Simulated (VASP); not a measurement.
A run of VASP 6.6.1:

Contents of INCAR:

```
PREC = Accurate ; ENCUT = 520
EDIFF = 1E-7 ; ISMEAR = -1
SIGMA = 0.05 ; LREAL = False
LASPH = True ; NELM = 100
ALGO = Normal ; ISIF = 2
LWAVE = False ; LCHARG = False
GGA = PE ; NBANDS = 25
```

File KPOINTS:

```
regular mesh
0
Gamma
  8 8 5
```

The input POSCAR:

```
TiAs
1.0
    3.6801875022      0.0000000000      0.0000000000
   -1.8400937511      3.1871358676      0.0000000000
    0.0000000000      0.0000000000      6.0236670400
As Ti
2 2
Direct
    0.3333333333      0.6666666667      0.2500000000
    0.6666666667      0.3333333333      0.7500000000
    0.0000000000      0.0000000000      0.0000000000
    0.0000000000      0.0000000000      0.5000000000
```

Potentials or basis: VASP PAW PBE potentials, release 64 (As, Ti_sv).

The run is started by

```bash
$ cat potpaw_PBE.64/As/POTCAR potpaw_PBE.64/Ti_sv/POTCAR > POTCAR
$ mpirun -np 1 vasp_std > vasp.out
```

Hardware: 1 thread of Intel(R) Xeon(R) Platinum 8488C (Sapphire Rapids), with other jobs on the host.

Q: Estimate the wall time of this run.

A: Wall time 54 s on 1 thread of Intel(R) Xeon(R) Platinum 8488C (Sapphire Rapids) (shared host), peak memory 0.2 GiB. Counts: scf iterations 15, k points 30.
